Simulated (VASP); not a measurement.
# LiMg (P4/mmm) in VASP: single point with r2SCAN

Aim: the single point of LiMg with r2SCAN.

Program: VASP 6.6.1. These are calculated values, not measurements. Logs are shortened: lines on timing, memory, paths and dates and some standing lists are left out, and cuts for length are marked.

**1. The cell of the first run**

It takes space group P4/mmm (No. 123, tetragonal). Conventional cell: a = 3.378 Å, b = 3.378 Å, c = 3.553 Å, α = 90.00°, β = 90.00°, γ = 90.00°. Li (site symmetry 4/mmm) has 8 Mg at 2.98 Å and 6 Li at 3.38 to 3.55 Å within 3.9 Å. Mg (site symmetry 4/mmm) has 8 Li at 2.98 Å and 6 Mg at 3.38 to 3.55 Å within 3.9 Å.

**2. Single point, r2SCAN**

Input file POSCAR:

```
LiMg
1.0
    3.3781850000      0.0000000000      0.0000000000
    0.0000000000      3.3781850000      0.0000000000
    0.0000000000      0.0000000000      3.5526100000
Li Mg
1 1
Direct
    0.0000000000      0.0000000000      0.0000000000
    0.5000000000      0.5000000000      0.5000000000
```

Input file INCAR.step1:

```
PREC     = Accurate       # precision mode
ENCUT    = 520            # plane-wave cutoff, eV
ISMEAR   = -1             # smearing method
SIGMA    = 0.15           # smearing width, eV
LREAL    = F              # projectors in reciprocal space
LASPH    = T              # aspherical terms in the spheres
NELM     = 100            # most SCF steps
NBANDS   = 10             # bands
GGA      = PE             # functional
ALGO     = Normal         # electronic algorithm
EDIFF    = 1E-4           # SCF threshold, eV
LWAVE    = T              # write WAVECAR
LCHARG   = F              # write CHGCAR
```

Input file INCAR.step2:

```
PREC     = Accurate       # precision mode
ENCUT    = 520            # plane-wave cutoff, eV
EDIFF    = 1E-7           # SCF threshold, eV
ISMEAR   = -1             # smearing method
SIGMA    = 0.15           # smearing width, eV
LREAL    = F              # projectors in reciprocal space
LASPH    = T              # aspherical terms in the spheres
NELM     = 100            # most SCF steps
ALGO     = Normal         # electronic algorithm
ISIF     = 2              # what is computed and relaxed
LWAVE    = F              # write WAVECAR
LCHARG   = F              # write CHGCAR
METAGGA  = R2SCAN         # meta-GGA
LMIXTAU  = T            
NBANDS   = 10             # bands
ISTART   = 1
```

Input file KPOINTS:

```
Automatic mesh
0
Gamma
  6 6 6
```

Potentials or basis: VASP PAW PBE potentials, release 64 (Li_sv, Mg).

Run with:

```console
> cat potpaw_PBE.64/Li_sv/POTCAR potpaw_PBE.64/Mg/POTCAR > POTCAR
> cp INCAR.step1 INCAR
> mpirun -np 1 vasp_std > vasp.out
> cp INCAR.step2 INCAR
> mpirun -np 1 vasp_std > vasp.out
```

OUTCAR:

```text
PREC = Accurate
   ENCUT = 520
   EDIFF = 1E-7
   ISMEAR = -1
   LREAL = F
   LASPH = T
   NELM = 100
   ISIF = 2
   METAGGA = R2SCAN
   ISTART = 1

 ion  position               nearest neighbor table
   1  0.000  0.000  0.000-   2 2.98   2 2.98   2 2.98   2 2.98   2 2.98   2 2.98   2 2.98   2 2.98

   2  0.500  0.500  0.500-   1 2.98   1 2.98   1 2.98   1 2.98   1 2.98   1 2.98   1 2.98   1 2.98

  LATTYP: Found a simple tetragonal cell.
 ALAT       =     3.3781850000
 C/A-ratio  =     1.0516327555

  Lattice vectors:

 A1 = (   3.3781850000,   0.0000000000,   0.0000000000)
 A2 = (   0.0000000000,   3.3781850000,   0.0000000000)
 A3 = (   0.0000000000,   0.0000000000,   3.5526100000)

Analysis of symmetry for initial positions (statically):
=====================================================================
 Subroutine PRICEL returns:
 Original cell was already a primitive cell.

 Routine SETGRP: Setting up the symmetry group for a
 simple tetragonal supercell.

 Subroutine GETGRP returns: Found 16 space group operations
 (whereof 16 operations were pure point group operations)
 out of a pool of 16 trial point group operations.

The static configuration has the point symmetry D_4h.

Analysis of symmetry for dynamics (positions and initial velocities):
=====================================================================
 Subroutine PRICEL returns:
 Original cell was already a primitive cell.

 Routine SETGRP: Setting up the symmetry group for a
 simple tetragonal supercell.

 Subroutine GETGRP returns: Found 16 space group operations
 (whereof 16 operations were pure point group operations)
 out of a pool of 16 trial point group operations.

The dynamic configuration has the point symmetry D_4h.

 Subroutine INISYM returns: Found 16 space group operations
 (whereof 16 operations are pure point group operations),
 and found     1 'primitive' translations

----------------------------------------------------------------------------------------

                                     Primitive cell

  volume of cell :      40.5429

  direct lattice vectors                    reciprocal lattice vectors
     3.378185000  0.000000000  0.000000000     0.296016944  0.000000000  0.000000000
     0.000000000  3.378185000  0.000000000     0.000000000  0.296016944  0.000000000
     0.000000000  0.000000000  3.552610000     0.000000000  0.000000000  0.281483191

  length of vectors
     3.378185000  3.378185000  3.552610000     0.296016944  0.296016944  0.281483191

  position of ions in fractional coordinates (direct lattice)
     0.000000000  0.000000000  0.000000000
     0.500000000  0.500000000  0.500000000

  ion indices of the primitive-cell ions
   primitive index   ion index
                 1           1
                 2           2

----------------------------------------------------------------------------------------

 KPOINTS: Automatic mesh

Automatic generation of k-mesh.
 Grid dimensions read from file:
 generate k-points for:    6    6    6

 Generating k-lattice:

  Cartesian coordinates                     Fractional coordinates (reciprocal lattice)
     0.049336157  0.000000000  0.000000000     0.166666667  0.000000000  0.000000000
     0.000000000  0.049336157  0.000000000     0.000000000  0.166666667  0.000000000
     0.000000000  0.000000000  0.046913865     0.000000000  0.000000000  0.166666667

  Length of vectors
     0.049336157  0.049336157  0.046913865

  Shift w.r.t. Gamma in fractional coordinates (k-lattice)
     0.000000000  0.000000000  0.000000000

 Subroutine IBZKPT returns following result:
 ===========================================

 Found     40 irreducible k-points:

 Following reciprocal coordinates:
            Coordinates               Weight
  0.000000  0.000000  0.000000      1.000000
  0.166667  0.000000  0.000000      4.000000
  0.333333  0.000000  0.000000      4.000000
  0.500000  0.000000  0.000000      2.000000
  0.166667  0.166667  0.000000      4.000000
  0.333333  0.166667  0.000000      8.000000
[... 16 lines left out ...]
  0.333333  0.000000  0.333333      8.000000
  0.500000  0.000000  0.333333      4.000000
 [... further k-points ...]
   k-points           NKPTS =     40   k-points in BZ     NKDIM =     40   number of bands    NBANDS=     10
   number of dos      NEDOS =    301   number of ions     NIONS =      2
   total plane-waves  NPLWV =  21952
   dimension x,y,z NGX =    28 NGY =   28 NGZ =   28
   dimension x,y,z NGXF=    56 NGYF=   56 NGZF=   56
   ions per type =               1   1
   NGX,Y,Z   is equivalent  to a cutoff of  13.78, 13.78, 13.10 a.u.
   NGXF,Y,Z  is equivalent  to a cutoff of  27.56, 27.56, 26.21 a.u.
 SYSTEM =  unknown system
   PREC   = accura    normal or accurate (medium, high low for compatibility)
   ISTART =      1    job   : 0-new  1-cont  2-samecut
   ICHARG =      0    charge: 1-file 2-atom 10-const
   ISPIN  =      1    spin polarized calculation?
   LNONCOLLINEAR =      F non collinear calculations
   LSORBIT =      F    spin-orbit coupling
   LASPH  =      T    aspherical Exc in radial PAW
   ENCUT  =  520.0 eV  38.22 Ry    6.18 a.u.   6.28  6.28  6.61*2*pi/ulx,y,z
   NELM   =    100;   NELMIN=  2; NELMDL=  0     # of ELM steps
   EDIFF  = 0.1E-06   stopping-criterion for ELM
   LREAL  =      F    real-space projection
   EDIFFG = 0.1E-05   stopping-criterion for IOM
   NSW    =      0    number of steps for IOM
   IBRION =     -1    ionic relax: 0-MD 1-quasi-New 2-CG
   NFREE  =      0    steps in history (QN), initial steepest desc. (CG)
   ISIF   =      2    stress and relaxation
   ISYM   =      2    0-nonsym 1-usesym 2-fastsym
   POTIM  = 0.5000    time-step for ionic-motion
   TEBEG  =    0.0;   TEEND  =   0.0 temperature during run
   PSTRESS=    0.0 pullay stress
   NELECT =       5.0000    total number of electrons
   NUPDOWN=      -1.0000    fix difference up-down
   EMIN   =  10.00;   EMAX   =-10.00  energy-range for DOS
   EFERMI =   0.00;   METHOD = LEGACY
   ISMEAR =    -1;   SIGMA  =   0.15  broadening in eV -4-tet -1-fermi 0-gaus
   EFERMI_NEDOS =   21; number of points for ismear=-14 and -15
   IALGO  =     38    algorithm
   IMIX   =      4    mixing-type and parameters
     AMIX     =   0.40;   BMIX     =  1.00
     AMIX_MAG =   1.60;   BMIX_MAG =  1.00
  volume/ion in A,a.u.               =      20.27       136.80
  Fermi-wavevector in a.u.,A,eV,Ry     =   0.814879  1.539899  9.034657  0.664029
  Thomas-Fermi vector in A             =   1.924866
   LORBIT       =      0    0 simple, 1 ext, 2 COOP (PROOUT), +10 PAW based schemes
   METAGGA = R2SCAN    functional components
   LHFCALC =     F    Hartree Fock is set to
   AEXX    =    0.0000 exact exchange contribution
   IVDW    =     0    specifies the selected vdW correction
   LEPSILON=     F    determine dielectric tensor
   LRPA    =     F    only Hartree local field effects (RPA)
 non-spin polarized calculation
  energy-cutoff  :      520.00
  volume of cell :       40.54
 maximum number of plane-waves:      1112
 NGX is ok and might be reduce to    28
   NGX = 13   NGY = 13   NGZ = 13

 number of electron       4.9999999 magnetization

 Free energy of the ion-electron system (eV)
  ---------------------------------------------------
  ext. energy  EPLUGINS =         0.00000000
  ---------------------------------------------------
  free energy    TOTEN  =        -6.63698251 eV

  energy without entropy =       -6.56009419  energy(sigma->0) =       -6.59853835

 E-fermi :   1.7894     XC(G=0):  -8.5419

 val. band max:        1.7383799370   @ k =   0.5000   0.3333   0.3333
 cond. band min:       1.7897843304   @ k =   0.3333   0.1667   0.0000
 fundamental gap:      0.0514043934
 Fermi energy:         1.7893521095

 k-point     1 :       0.0000    0.0000    0.0000
  band No.  band energies     occupation
      1     -45.8476      2.00000
      2      -4.1519      2.00000
      3       6.4217      0.00000
      4       7.6042      0.00000
      5       7.7108      0.00000
      6       7.7108      0.00000
      7       8.2685      0.00000
      8      14.5617      0.00000
      9      18.8286      0.00000
     10      18.8803      0.00000

 k-point     2 :       0.1667    0.0000    0.0000
  band No.  band energies     occupation
      1     -45.8471      2.00000
      2      -3.8063      2.00000
      3       4.4593      0.00000
      4       6.7766      0.00000
      5       8.0614      0.00000
      6       8.1180      0.00000
      7      11.2586      0.00000
      8      15.1843      0.00000
      9      15.4312      0.00000
     10      16.6128      0.00000

 k-point     3 :       0.3333    0.0000    0.0000
  band No.  band energies     occupation
      1     -45.8459      2.00000
      2      -2.7927      2.00000
      3       1.5170      1.72003
      4       7.8301      0.00000
      5       9.0981      0.00000
      6       9.2095      0.00000
      7      12.2742      0.00000
      8      13.0486      0.00000
      9      13.5389      0.00000
     10      14.1381      0.00000

 k-point     4 :       0.5000    0.0000    0.0000
  band No.  band energies     occupation
      1     -45.8454      2.00000
      2      -1.5837      2.00000
      3      -0.3433      2.00000
      4       9.1751      0.00000
      5      10.2157      0.00000
      6      10.3722      0.00000
      7      10.4135      0.00000
      8      11.5645      0.00000
      9      12.2178      0.00000
     10      13.5763      0.00000
[... 222 lines left out ...]
 k-point    22 :       0.1667    0.0000    0.3333
  band No.  band energies     occupation
      1     -45.8461      2.00000
      2      -2.5986      2.00000
      3       1.3284      1.91153
      4       6.0379      0.00000
      5       9.3249      0.00000
      6       9.8294      0.00000
      7      11.6557      0.00000
      8      13.3227      0.00000
      9      15.0682      0.00000
     10      15.5403      0.00000

 k-point    23 :       0.3333    0.0000    0.3333
  band No.  band energies     occupation
      1     -45.8450      2.00000
      2      -1.5577      2.00000
      3       1.7381      1.16920
      4       3.6356      0.00001
      5       6.8968      0.00000
      6      10.3824      0.00000
      7      12.8375      0.00000
      8      14.2824      0.00000
      9      14.9376      0.00000
     10      15.3419      0.00000

 k-point    24 :       0.5000    0.0000    0.3333
  band No.  band energies     occupation
      1     -45.8445      2.00000
      2      -0.2049      2.00000
      3       0.5068      1.99961
      4       4.0360      0.00000
      5       5.0403      0.00000
      6      11.7282      0.00000
      7      12.7585      0.00000
      8      13.8279      0.00000
      9      14.7917      0.00000
     10      15.9936      0.00000

 [... further k-points ...]

------------------------ aborting loop because EDIFF is reached ----------------------------------------

  FORCE on cell =-STRESS in cart. coord.  units (eV):
  Direction    XX          YY          ZZ          XY          YZ          ZX
  --------------------------------------------------------------------------------------
  -------------------------------------------------------------------------------------
  Total       -0.1279869     -0.1279869      0.0211136      0.0000000      0.0000000     -0.0000000
  in kB       -5.0578012     -5.0578012      0.8343710      0.0000000      0.0000000     -0.0000000
  external PRESSURE =      -3.0937438 kB  Pullay stress =       0.0000000 kB

 VOLUME and BASIS-vectors are now :
 -----------------------------------------------------------------------------
  energy-cutoff  :      520.00
  volume of cell :       40.54
      direct lattice vectors                 reciprocal lattice vectors
     3.378185000  0.000000000  0.000000000     0.296016944  0.000000000  0.000000000
     0.000000000  3.378185000  0.000000000     0.000000000  0.296016944  0.000000000
     0.000000000  0.000000000  3.552610000     0.000000000  0.000000000  0.281483191

 POSITION                                       TOTAL-FORCE (eV/Angst)
 -----------------------------------------------------------------------------------
      0.00000      0.00000      0.00000         0.000000      0.000000      0.000000
      1.68909      1.68909      1.77631         0.000000      0.000000      0.000000
 -----------------------------------------------------------------------------------
    total drift:                               -0.000000     -0.000000     -0.000000

  FREE ENERGIE OF THE ION-ELECTRON SYSTEM (eV)
  ---------------------------------------------------
  free  energy   TOTEN  =        -6.6369825133 eV

  energy  without entropy=       -6.5600941878  energy(sigma->0) =       -6.59853835
```

It took 2.2 min on 1 thread of Intel Xeon 8259CL, shared host; peak memory 0.17 GiB.

Results:

| Item | Value |
| --- | --- |
| Free energy | -6.6370 eV |
| Band gap on the k mesh | zero (an odd number of electrons rules out a gap without spin polarisation) |

Caveat: the cutoff is under 1.25 times the usual one of these potentials, so pressure, stress and relaxed cells hold a basis-set (Pulay) error; the PAW data sets were made with another functional, which shifts forces and pressure a little.
